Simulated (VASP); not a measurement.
Input of a VASP 6.6.1 run:

The input POSCAR:

```
Li3ClO
1.0
    3.9083370000      0.0000000000      0.0000000000
    0.0000000000      3.9083370000      0.0000000000
    0.0000000000      0.0000000000      3.9083370000
Cl O Li
1 1 3
Direct
    0.0000000000      0.0000000000      0.0000000000
    0.5000000000      0.5000000000      0.5000000000
    0.5000000000      0.5000000000      0.0000000000
    0.5000000000      0.0000000000      0.5000000000
    0.0000000000      0.5000000000      0.5000000000
```

The input INCAR.step1:

```
PREC = Accurate ; ENCUT = 500
EDIFF = 1E-8 ; ISMEAR = 0
SIGMA = 0.01 ; LREAL = F
LASPH = T ; NELM = 100
ALGO = Fast ; LWAVE = T
LCHARG = F ; GGA = PS
KPAR = 4
```

Contents of INCAR.step2:

```
PREC = Accurate ; ENCUT = 500
EDIFF = 1E-8 ; ISMEAR = 0
SIGMA = 0.01 ; LREAL = F
LASPH = T ; NELM = 1
ALGO = Exact ; LWAVE = T
LCHARG = F ; GGA = PS
NBANDS = 257 ; LOPTICS = T
ISTART = 1 ; KPAR = 4
```

The input INCAR.step3:

```
PREC = Accurate ; ENCUT = 500
EDIFF = 1E-8 ; ISMEAR = 0
SIGMA = 0.01 ; LREAL = F
LASPH = T ; ALGO = EVGW0
LWAVE = F ; LCHARG = F
GGA = PS ; NELMGW = 1
NBANDS = 257 ; ENCUTGW = 150
NOMEGA = 50 ; PRECFOCK = Fast
ISTART = 1 ; NBANDSGW = 16
KPAR = 4
```

The input KPOINTS:

```
regular mesh
0
Gamma
  4 4 4
```

Potentials or basis: VASP PAW PBE potentials, release 64 (Cl_GW, O_GW, Li_GW).

Command:

```console
$ cat potpaw_PBE.64/Cl_GW/POTCAR potpaw_PBE.64/O_GW/POTCAR potpaw_PBE.64/Li_GW/POTCAR > POTCAR
$ cp INCAR.step1 INCAR
$ mpirun -np 4 vasp_std > vasp.out
$ cp INCAR.step2 INCAR
$ mpirun -np 4 vasp_std > vasp.out
$ cp INCAR.step3 INCAR
$ mpirun -np 4 vasp_std > vasp.out
```

**Question.** Predict the quasiparticle gap.

**Answer.** 6.91 eV.

**Question.** Predict the least direct quasiparticle gap.

**Answer.** 7.08 eV.

**Question.** What does it give for the band gap on the k mesh, mean-field level?

**Answer.** 4.61 eV, indirect (least direct gap 4.71 eV).

Caveat: bands, screening cutoff and mesh are small and nothing is extrapolated, so the quasiparticle values aren't converged. A k mesh can miss the band edges.

The VASP run behind this (5 atoms in its input) took 2 min (wall time) on 4 MPI ranks of Intel Xeon Platinum 8488C (Sapphire Rapids). The host was shared with other jobs.
